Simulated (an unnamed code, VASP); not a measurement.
# Cross-check of Cu2O (Cuprite) between VASP and the unnamed code, part 2 of 2

One calculation is typed for both programs; each brings its own data sets and cutoff. How far apart do they land?

VASP 6.6.1 and the unnamed code.

So far. Step 4 (Comparison): The walks stopped with -0.01 GPa left in the unnamed code and 0.12 GPa in VASP; each walk ends within a tolerance, so the volume difference is uncertain by about these residues over the bulk modulus, most in soft cells.

The database entry behind the starting cell differs from later determinations by our own check (0.1 to 0.3 % short, probably kX units), so it need not match the best structure at ambient conditions.

## 5. VASP: relaxation of cell and atoms, r2SCAN with rVV10

Level of this step: r2SCAN with rVV10, no spin polarisation; plane waves and PAW (Cu, O) (VASP).

The relaxed volume is the usual yardstick between codes: its relative difference is about their pressure difference at one cell divided by the bulk modulus.

INCAR

```
SYSTEM = Cu2O
PREC = Accurate
ENCUT = 560
EDIFF = 1E-06
NELM = 100
ISMEAR = -1
SIGMA = 0.05
LREAL = .FALSE.
ALGO = Normal
METAGGA = R2SCAN
LUSE_VDW = .TRUE.
IVDW_NL = 2
BPARAM = 11.95
CPARAM = 0.0093
LASPH = .TRUE.
NBANDS = 34
LORBIT = 11
LWAVE = .FALSE.
LCHARG = .FALSE.
KPAR = 4
IBRION = 2
NSW = 60
ISIF = 3
EDIFFG = -0.01
```

POSCAR

```
Cu2O
1.0
    4.2600000000      0.0000000000      0.0000000000
    0.0000000000      4.2600000000      0.0000000000
    0.0000000000      0.0000000000      4.2600000000
Cu O
4 2
Direct
    0.2500000000      0.2500000000      0.2500000000
    0.2500000000      0.7500000000      0.7500000000
    0.7500000000      0.7500000000      0.2500000000
    0.7500000000      0.2500000000      0.7500000000
    0.0000000000      0.0000000000      0.0000000000
    0.5000000000      0.5000000000      0.5000000000
```

KPOINTS

```
Automatic mesh
0
Gamma
5 5 5
0 0 0
```

The projector-augmented-wave data sets are Cu and O (PBE family, release 64).

Command:

```sh
mpirun -np 4 vasp_std
```

Numbers of over 12 decimals in the logs are rounded to 6 here.

Log:

```text
[banner, memory and clock lines left out]
running    4 mpi-ranks, on    1 nodes
[...]
|                                                                             |
|               ----> ADVICE to this user running VASP <----                  |
|                                                                             |
|     You have switched on vdW-DFT.                                           |
|     This routine was written and supplied by Jiri Klimes. We recommend      |
|     that you carefully read and cite the following publications:            |
|       J. Klimes, D.R. Bowler, A. Michelides                                 |
|          J. Phys.: Cond Matt. 22 022201 (2010)                              |
|       J. Klimes, D.R. Bowler, A. Michelides                                 |
|          Phys. Rev. B. 83, 195131 (2011)                                    |
|     and references therein.                                                 |
|                                                                             |

[...]
DAV:   7    -0.565551340260E+02    0.16769E-05   -0.49147E-05   910   0.481E-02    0.494E-03
Total rVV10 correction in eV:      1.6508282    59.7069913
Total rVV10 correction in eV:      1.6508282    59.7069913
Total rVV10 correction in eV:      1.6508282    59.7069913
Total rVV10 correction in eV:      1.6508282    59.7069913
DAV:   8    -0.565551358326E+02   -0.18066E-05   -0.56617E-06   752   0.190E-02    0.453E-03
Total rVV10 correction in eV:      1.6508085    59.7069913
Total rVV10 correction in eV:      1.6508085    59.7069913
Total rVV10 correction in eV:      1.6508085    59.7069913
Total rVV10 correction in eV:      1.6508085    59.7069913
DAV:   9    -0.565551355950E+02    0.23759E-06   -0.87609E-07   372   0.158E-02
Total rVV10 correction in eV:      1.6507932    59.7069913
Total rVV10 correction in eV:      1.6507932    59.7069913
Total rVV10 correction in eV:      1.6507932    59.7069913
Total rVV10 correction in eV:      1.6507932    59.7069913
Total rVV10 correction in eV:      1.6508049    59.7069913
Total rVV10 correction in eV:      1.6508049    59.7069913
Total rVV10 correction in eV:      1.6508049    59.7069913
Total rVV10 correction in eV:      1.6508049    59.7069913
   3 F= -.56555136E+02 E0= -.56555129E+02  d E =-.465116E-02
[...]
reached required accuracy - stopping structural energy minimisation
```

OUTCAR, selected parts (step 5):

```text
  Total       -0.0108791     -0.0108791     -0.0108791     -0.0000000      0.0000000     -0.0000000
  in kB       -0.2282667     -0.2282667     -0.2282667     -0.0000000      0.0000000     -0.0000000
  external PRESSURE =      -0.2282667 kB  Pullay stress =       0.0000000 kB

 POSITION                                       TOTAL-FORCE (eV/Angst)
 -----------------------------------------------------------------------------------
      1.06062      1.06062      1.06062        -0.000000     -0.000000      0.000000
      1.06062      3.18186      3.18186         0.000000      0.000000      0.000000
      3.18186      3.18186      1.06062         0.000000      0.000000      0.000000
      3.18186      1.06062      3.18186        -0.000000     -0.000000     -0.000000
     -0.00000     -0.00000      0.00000         0.000000      0.000000     -0.000000
      2.12124      2.12124      2.12124         0.000000      0.000000     -0.000000
 -----------------------------------------------------------------------------------
    total drift:                                0.000000      0.000000      0.000000

  FREE ENERGIE OF THE ION-ELECTRON SYSTEM (eV)
  ---------------------------------------------------
  free  energy   TOTEN  =       -56.5551355950 eV

  energy  without entropy=      -56.5551222616  energy(sigma->0) =      -56.55512893

[... 2 parts as in an earlier step ...]

[... 2 further parts left out ...]
[key lines of the parts left out:]
E-fermi :   5.1487
```

## 6. The unnamed code: relaxation of cell and atoms, r2SCAN with rVV10

The same cell, functional, mesh and smearing now go to the unnamed code, which takes its cutoff from its data sets.

input.yaml

```yaml
crystal:
  lattice:
    - [4.26, 0.0, 0.0]
    - [0.0, 4.26, 0.0]
    - [0.0, 0.0, 4.26]
  atoms:
    - { symbol: Cu, position: [0.25, 0.25, 0.25] }
    - { symbol: Cu, position: [0.25, 0.75, 0.75] }
    - { symbol: Cu, position: [0.75, 0.75, 0.25] }
    - { symbol: Cu, position: [0.75, 0.25, 0.75] }
    - { symbol: O, position: [0.0, 0.0, 0.0] }
    - { symbol: O, position: [0.5, 0.5, 0.5] }
hamiltonian:
  xc: r2scan
  pseudopotentials: { kind: paw }
  dispersion: rvv10
kpoints:
  mp_grid: { grid: [5, 5, 5] }
scf:
  occupations: { method: fermi_dirac, width: 0.05 }
relax:
  f_tol: 0.01
  max_steps: 60
  cell: { stress_tol: 0.05 }
output:
  forces: true
  stress: true
```

Command:

```sh
dft run input.yaml --threads 4 --pin off --max-ram 9216MiB --backend cpu --events-out ev --progress --plain --runs-dir out
```

Log:

```text
[...]
Crystal: 6 atoms, lattice volume = 77.309 Å³
Basis set: ecut = 500 eV, 1935 PW (Γ), exchange–correlation on 144×144×144 points (64 copies of the dense FFT grid, shifted against one another)
Bands: 53, of which v1, the nominal top of the filled ones, is band 44 counted from 1 (43 counted from 0)
Symmetry: 48 space group operations
[...]
k-points: 10 of 125
[...]
--- Relaxed structure (4 steps of the walk, 4 accepted, 1 SCFs on fresh bases) ---
[...]
cell:  # Å, volume = 75.6731 Å³
    - [4.229741, 0, 0]
    - [0, 4.229741, 0]
    - [0, 0, 4.229741]
  atoms:
    - { symbol: Cu, position: [0.25, 0.25, 0.25] }
    - { symbol: Cu, position: [0.25, 0.75, 0.75] }
    - { symbol: Cu, position: [0.75, 0.75, 0.25] }
    - { symbol: Cu, position: [0.75, 0.25, 0.75] }
    - { symbol: O, position: [0, 0, 0] }
    - { symbol: O, position: [0.5, 0.5, 0.5] }
[key lines of the parts left out:]
SCF converged after 7 iterations
Free energy (F): -27655.001838 eV
Fermi energy:    11.607475 eV
P = ⅓ Tr σ = -0.0050 GPa (-0.050 kbar)
```

Wall time 13 s (4 threads of Arm Neoverse V1, shared host); peak memory 0.62 GiB; 47 s of CPU time.

## 7. Differences

What differs besides the data sets and the points named for the pairs above, as far as they apply: VASP keeps PBE cores, the unnamed code makes them for the functional; the cutoff is 500 eV in the unnamed code and 560 eV in VASP. Total energies have different zeros and are not compared.

Compared:

```
                                         quantity  unnamed  VASP  difference
                                      volume (Å³)   75.67  76.36     -0.90 %
edge a after relaxation, in the typed setting (Å)   4.230  4.242     -0.30 %
```

The walks stopped with -0.01 GPa left in the unnamed code and -0.02 GPa in VASP; each walk ends within a tolerance, so the volume difference is uncertain by about these residues over the bulk modulus, most in soft cells.

## 8. What came out

| Quantity | Value |
| --- | --- |
| difference in volume (relaxation of cell and atoms, PBE with D3(BJ)) | -0.55 % |
| difference in volume (relaxation of cell and atoms, r2SCAN with rVV10) | -0.90 % |

**Reading.** The difference in volume is -0.90 % (relaxation of cell and atoms, r2SCAN with rVV10), within the 1.2 % picked in this series as the mark of a large difference, as far as the stopping tolerances let one tell. Such differences can come from data sets, numerical settings and the points named under the comparisons, not from the functional's error against experiment.

[Lines on the potential files, build, host, timing and source positions are cut from VASP's logs without a mark.]

[Logs are printed without paths, hosts, clocks, repeated set-up lines and the standing remarks that a program may print on its own settings, such as how far it seeks lower states.]

[Hosts, paths, dates, database ids (printed as entryN), source tags and the programs' standing remarks are cut or masked in the printed files.]
